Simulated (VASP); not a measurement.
# Pb2Au (I4/mcm) in VASP: single point with PBEsol

Aim: the single point of Pb2Au with PBEsol.

Everything below comes from runs of VASP 6.6.1. Logs are shortened: lines on timing, memory, paths and dates and some standing lists are left out, and cuts for length are marked.

### 1 The cell of the first run

It takes space group I4/mcm (No. 140, tetragonal). The conventional cell has a = 7.327 Å, b = 7.327 Å, c = 5.666 Å, α = 90.00°, β = 90.00°, γ = 90.00°. Within 4.1 Å of Pb (site symmetry m2m) lie 4 Au at 3.10 Å and 11 Pb at 3.29 to 3.90 Å. Within 3.7 Å of Au (site symmetry 422) lie 2 Au at 2.83 Å and 8 Pb at 3.10 Å.

### 2 Single point, PBEsol

Input file INCAR:

```
SYSTEM = Pb2Au
  ALGO = Fast
  EDIFF = 1E-6
  ENCUT = 520
  GGA = PS
  ISIF = 2
  ISMEAR = 0
  LASPH = .TRUE.
  LCHARG = .TRUE.
  LELF = .TRUE.
  LREAL = .FALSE.
  LVHAR = .TRUE.
  LWAVE = .FALSE.
  NBANDS = 48
  NELM = 60
  PREC = Accurate
  SIGMA = 0.1
```

Input file KPOINTS:

```
k-points
0
G
  8 8 8
  0 0 0
```

Input file POSCAR:

```
Pb2Au
1.0
   -3.6632605578      3.6632605578      2.8331956343
    3.6632605578     -3.6632605578      2.8331956343
    3.6632605578      3.6632605578     -2.8331956343
Pb Au
4 2
Direct
    0.1587345098      0.6587345098      0.8174690196
    0.6587345098      0.8412654902      0.5000000000
    0.8412654902      0.3412654902      0.1825309804
    0.3412654902      0.1587345098      0.5000000000
    0.7500000000      0.7500000000      0.0000000000
    0.2500000000      0.2500000000      0.0000000000
```

Potentials or basis: VASP PAW PBE potentials, release 64 (Pb_d, Au).

The run is started by

```sh
cat potpaw_PBE.64/Pb_d/POTCAR potpaw_PBE.64/Au/POTCAR > POTCAR
mpirun -np 1 vasp_std > vasp.out
```

OUTCAR:

```text
SYSTEM = Pb2Au
   EDIFF = 1E-6
   ENCUT = 520
   GGA = PS
   ISIF = 2
   ISMEAR = 0
   LASPH = .TRUE.
   LREAL = .FALSE.
   NELM = 60
   PREC = Accurate

 ion  position               nearest neighbor table
   1  0.159  0.659  0.817-   5 3.10   6 3.10   5 3.10   6 3.10   3 3.29   3 3.41   3 3.41   4 3.67
                             2 3.67   2 3.67   4 3.67   4 3.90   2 3.90   2 3.90   4 3.90
   2  0.659  0.841  0.500-   6 3.10   5 3.10   5 3.10   6 3.10   4 3.29   4 3.41   4 3.41   3 3.67
                             1 3.67   1 3.67   3 3.67   1 3.90   3 3.90   1 3.90   3 3.90
   3  0.841  0.341  0.183-   5 3.10   6 3.10   5 3.10   6 3.10   1 3.29   1 3.41   1 3.41   2 3.67
                             4 3.67   4 3.67   2 3.67   2 3.90   4 3.90   4 3.90   2 3.90
   4  0.341  0.159  0.500-   5 3.10   6 3.10   6 3.10   5 3.10   2 3.29   2 3.41   2 3.41   1 3.67
                             1 3.67   3 3.67   3 3.67   1 3.90   3 3.90   3 3.90   1 3.90
   5  0.750  0.750  0.000-   6 2.83   6 2.83   1 3.10   2 3.10   3 3.10   4 3.10   2 3.10   4 3.10
                             1 3.10   3 3.10
   6  0.250  0.250  0.000-   5 2.83   5 2.83   1 3.10   3 3.10   4 3.10   3 3.10   4 3.10   1 3.10
                             2 3.10   2 3.10

  LATTYP: Found a body centered tetragonal cell.
 ALAT       =     7.3265211156
 C/A-ratio  =     0.7734081673

  Lattice vectors:

 A1 = (  -3.6632605578,   3.6632605578,   2.8331956343)
 A2 = (   3.6632605578,  -3.6632605578,   2.8331956343)
 A3 = (   3.6632605578,   3.6632605578,  -2.8331956343)

Analysis of symmetry for initial positions (statically):
=====================================================================
 Subroutine PRICEL returns:
 Original cell was already a primitive cell.

 Routine SETGRP: Setting up the symmetry group for a
 body centered tetragonal supercell.

 Subroutine GETGRP returns: Found 16 space group operations
 (whereof  8 operations were pure point group operations)
 out of a pool of 16 trial point group operations.

The static configuration has the point symmetry C_4h.
 The point group associated with its full space group is D_4h.

Analysis of symmetry for dynamics (positions and initial velocities):
=====================================================================
 Subroutine PRICEL returns:
 Original cell was already a primitive cell.

 Routine SETGRP: Setting up the symmetry group for a
 body centered tetragonal supercell.

 Subroutine GETGRP returns: Found 16 space group operations
 (whereof  8 operations were pure point group operations)
 out of a pool of 16 trial point group operations.

The dynamic configuration has the point symmetry C_4h.
 The point group associated with its full space group is D_4h.

 Subroutine INISYM returns: Found 16 space group operations
 (whereof  8 operations are pure point group operations),
 and found     1 'primitive' translations

----------------------------------------------------------------------------------------

                                     Primitive cell

  volume of cell :     152.0800

  direct lattice vectors                    reciprocal lattice vectors
    -3.663260558  3.663260558  2.833195634     0.000000000  0.136490428  0.176479165
     3.663260558 -3.663260558  2.833195634     0.136490428  0.000000000  0.176479165
     3.663260558  3.663260558 -2.833195634     0.136490428  0.136490428  0.000000000

  length of vectors
     5.904739904  5.904739904  5.904739904     0.223102068  0.223102068  0.193026614

  position of ions in fractional coordinates (direct lattice)
     0.158734510  0.658734510  0.817469020
     0.658734510  0.841265490  0.500000000
     0.841265490  0.341265490  0.182530980
     0.341265490  0.158734510  0.500000000
     0.750000000  0.750000000  0.000000000
     0.250000000  0.250000000  0.000000000

  ion indices of the primitive-cell ions
   primitive index   ion index
                 1           1
                 2           2
                 3           3
                 4           4
                 5           5
                 6           6

----------------------------------------------------------------------------------------

 KPOINTS: k-points

Automatic generation of k-mesh.
 Grid dimensions read from file:
 generate k-points for:    8    8    8

 Generating k-lattice:

  Cartesian coordinates                     Fractional coordinates (reciprocal lattice)
     0.000000000  0.017061303  0.022059896     0.125000000 -0.000000000  0.000000000
     0.017061303  0.000000000  0.022059896    -0.000000000  0.125000000  0.000000000
     0.017061303  0.017061303  0.000000000     0.000000000  0.000000000  0.125000000

  Length of vectors
     0.027887758  0.027887758  0.024128327

  Shift w.r.t. Gamma in fractional coordinates (k-lattice)
     0.000000000  0.000000000  0.000000000

 Subroutine IBZKPT returns following result:
 ===========================================

 Found     59 irreducible k-points:

 Following reciprocal coordinates:
            Coordinates               Weight
  0.000000  0.000000  0.000000      1.000000
  0.125000  0.000000  0.000000      8.000000
  0.250000  0.000000  0.000000      8.000000
  0.375000  0.000000  0.000000      8.000000
  0.500000  0.000000  0.000000      4.000000
  0.125000  0.125000  0.000000      8.000000
[... 16 lines left out ...]
  0.250000  0.125000  0.125000     16.000000
  0.375000  0.125000  0.125000      8.000000
 [... further k-points ...]
   k-points           NKPTS =     59   k-points in BZ     NKDIM =     59   number of bands    NBANDS=     48
   number of dos      NEDOS =    301   number of ions     NIONS =      6
   total plane-waves  NPLWV = 110592
   dimension x,y,z NGX =    48 NGY =   48 NGZ =   48
   dimension x,y,z NGXF=    96 NGYF=   96 NGZF=   96
   ions per type =               4   2
   NGX,Y,Z   is equivalent  to a cutoff of  13.51, 13.51, 13.51 a.u.
   NGXF,Y,Z  is equivalent  to a cutoff of  27.03, 27.03, 27.03 a.u.
 SYSTEM =  Pb2Au
   PREC   = accura    normal or accurate (medium, high low for compatibility)
   ISTART =      0    job   : 0-new  1-cont  2-samecut
   ICHARG =      2    charge: 1-file 2-atom 10-const
   ISPIN  =      1    spin polarized calculation?
   LNONCOLLINEAR =      F non collinear calculations
   LSORBIT =      F    spin-orbit coupling
   LASPH  =      T    aspherical Exc in radial PAW
   ENCUT  =  520.0 eV  38.22 Ry    6.18 a.u.  10.98 10.98 10.98*2*pi/ulx,y,z
   NELM   =     60;   NELMIN=  2; NELMDL= -5     # of ELM steps
   EDIFF  = 0.1E-05   stopping-criterion for ELM
   LREAL  =      F    real-space projection
   EDIFFG = 0.1E-04   stopping-criterion for IOM
   NSW    =      0    number of steps for IOM
   IBRION =     -1    ionic relax: 0-MD 1-quasi-New 2-CG
   NFREE  =      0    steps in history (QN), initial steepest desc. (CG)
   ISIF   =      2    stress and relaxation
   ISYM   =      2    0-nonsym 1-usesym 2-fastsym
   POTIM  = 0.5000    time-step for ionic-motion
   TEBEG  =    0.0;   TEEND  =   0.0 temperature during run
   PSTRESS=    0.0 pullay stress
   NELECT =      78.0000    total number of electrons
   NUPDOWN=      -1.0000    fix difference up-down
   EMIN   =  10.00;   EMAX   =-10.00  energy-range for DOS
   EFERMI =   0.00;   METHOD = LEGACY
   ISMEAR =     0;   SIGMA  =   0.10  broadening in eV -4-tet -1-fermi 0-gaus
   EFERMI_NEDOS =   21; number of points for ismear=-14 and -15
   IALGO  =     68    algorithm
   IMIX   =      4    mixing-type and parameters
     AMIX     =   0.40;   BMIX     =  1.00
     AMIX_MAG =   1.60;   BMIX_MAG =  1.00
  volume/ion in A,a.u.               =      25.35       171.05
  Fermi-wavevector in a.u.,A,eV,Ry     =   1.310435  2.476364 23.364484  1.717241
  Thomas-Fermi vector in A             =   2.440966
   LORBIT       =      0    0 simple, 1 ext, 2 COOP (PROOUT), +10 PAW based schemes
   GGA     = PS    functional components
   LHFCALC =     F    Hartree Fock is set to
   AEXX    =    0.0000 exact exchange contribution
   IVDW    =     0    specifies the selected vdW correction
   LEPSILON=     F    determine dielectric tensor
   LRPA    =     F    only Hartree local field effects (RPA)
 non-spin polarized calculation
 RMM-DIIS sequential band-by-band and
 Gauss-broadening in eV      SIGMA  =   0.10
  energy-cutoff  :      520.00
  volume of cell :      152.08
 maximum number of plane-waves:      4150
 NGX is ok and might be reduce to    48
   NGX = 21   NGY = 21   NGZ = 21

 number of electron      77.9999998 magnetization

 Free energy of the ion-electron system (eV)
  ---------------------------------------------------
  ext. energy  EPLUGINS =         0.00000000
  ---------------------------------------------------
  free energy    TOTEN  =       -24.31115782 eV

  energy without entropy =      -24.30030214  energy(sigma->0) =      -24.30572998

 E-fermi :   7.7888     XC(G=0): -11.0151

 val. band max:        7.7531550543   @ k =  -0.1250   0.3750   0.1250
 cond. band min:       7.7938641453   @ k =   0.3750   0.3750   0.0000
 fundamental gap:      0.0407090910
 Fermi energy:         7.7887510412

 k-point     1 :       0.0000    0.0000    0.0000
  band No.  band energies     occupation
      1      -9.1528      2.00000
      2      -9.1200      2.00000
      3      -9.1007      2.00000
      4      -9.1007      2.00000
      5      -9.0851      2.00000
      6      -9.0767      2.00000
[... 40 lines left out ...]
     47      11.4713      0.00000
     48      14.8483      0.00000

 k-point     2 :       0.1250    0.0000    0.0000
  band No.  band energies     occupation
      1      -9.1407      2.00000
      2      -9.1337      2.00000
      3      -9.1243      2.00000
      4      -9.0984      2.00000
      5      -9.0968      2.00000
      6      -9.0834      2.00000
[... 40 lines left out ...]
     47      12.3900      0.00000
     48      13.9845      0.00000

 k-point     3 :       0.2500    0.0000    0.0000
  band No.  band energies     occupation
      1      -9.1562      2.00000
      2      -9.1446      2.00000
      3      -9.1231      2.00000
      4      -9.1047      2.00000
      5      -9.0981      2.00000
      6      -9.0813      2.00000
[... 1060 lines left out ...]
     47      12.3388      0.00000
     48      12.8353      0.00000

 k-point    24 :       0.3750    0.1250    0.1250
  band No.  band energies     occupation
      1      -9.1496      2.00000
      2      -9.1496      2.00000
      3      -9.1303      2.00000
      4      -9.1303      2.00000
      5      -9.0906      2.00000
      6      -9.0906      2.00000
[... 40 lines left out ...]
     47      12.1257      0.00000
     48      12.1257      0.00000

 [... further k-points ...]

------------------------ aborting loop because EDIFF is reached ----------------------------------------

  FORCE on cell =-STRESS in cart. coord.  units (eV):
  Direction    XX          YY          ZZ          XY          YZ          ZX
  --------------------------------------------------------------------------------------
  -------------------------------------------------------------------------------------
  Total       -0.1242911     -0.1242911     -0.0854960      0.0000000     -0.0000000      0.0000000
  in kB       -1.3094180     -1.3094180     -0.9007086      0.0000000     -0.0000000      0.0000000
  external PRESSURE =      -1.1731816 kB  Pullay stress =       0.0000000 kB

 VOLUME and BASIS-vectors are now :
 -----------------------------------------------------------------------------
  energy-cutoff  :      520.00
  volume of cell :      152.08
      direct lattice vectors                 reciprocal lattice vectors
    -3.663260558  3.663260558  2.833195634     0.000000000  0.136490428  0.176479165
     3.663260558 -3.663260558  2.833195634     0.136490428  0.000000000  0.176479165
     3.663260558  3.663260558 -2.833195634     0.136490428  0.136490428  0.000000000

 POSITION                                       TOTAL-FORCE (eV/Angst)
 -----------------------------------------------------------------------------------
      4.82623      1.16297      0.00000         0.000705      0.000705     -0.000000
      2.50029      1.16297      2.83320        -0.000705      0.000705     -0.000000
     -1.16297      2.50029      2.83320        -0.000705     -0.000705      0.000000
      1.16297      2.50029      0.00000         0.000705     -0.000705      0.000000
      0.00000      0.00000      4.24979         0.000000     -0.000000     -0.000000
      0.00000      0.00000      1.41660        -0.000000     -0.000000     -0.000000
 -----------------------------------------------------------------------------------
    total drift:                               -0.000000     -0.000000      0.000000

  FREE ENERGIE OF THE ION-ELECTRON SYSTEM (eV)
  ---------------------------------------------------
  free  energy   TOTEN  =       -24.3111578199 eV

  energy  without entropy=      -24.3003021441  energy(sigma->0) =      -24.30572998
```

Wall time 20 min (1 thread of AMD EPYC 7R13, shared host); peak memory 0.52 GiB.

Results:

* Free energy: -24.3112 eV
* Pressure: -0.1 GPa
* Band gap on the k mesh: zero (band 39 reaches 9.26 eV, above the bottom of band 40 at 6.39 eV)

Caveat: the PAW data sets were made with another functional, which shifts forces and pressure a little; spin-orbit coupling is left out, which moves the levels of the heavy elements.
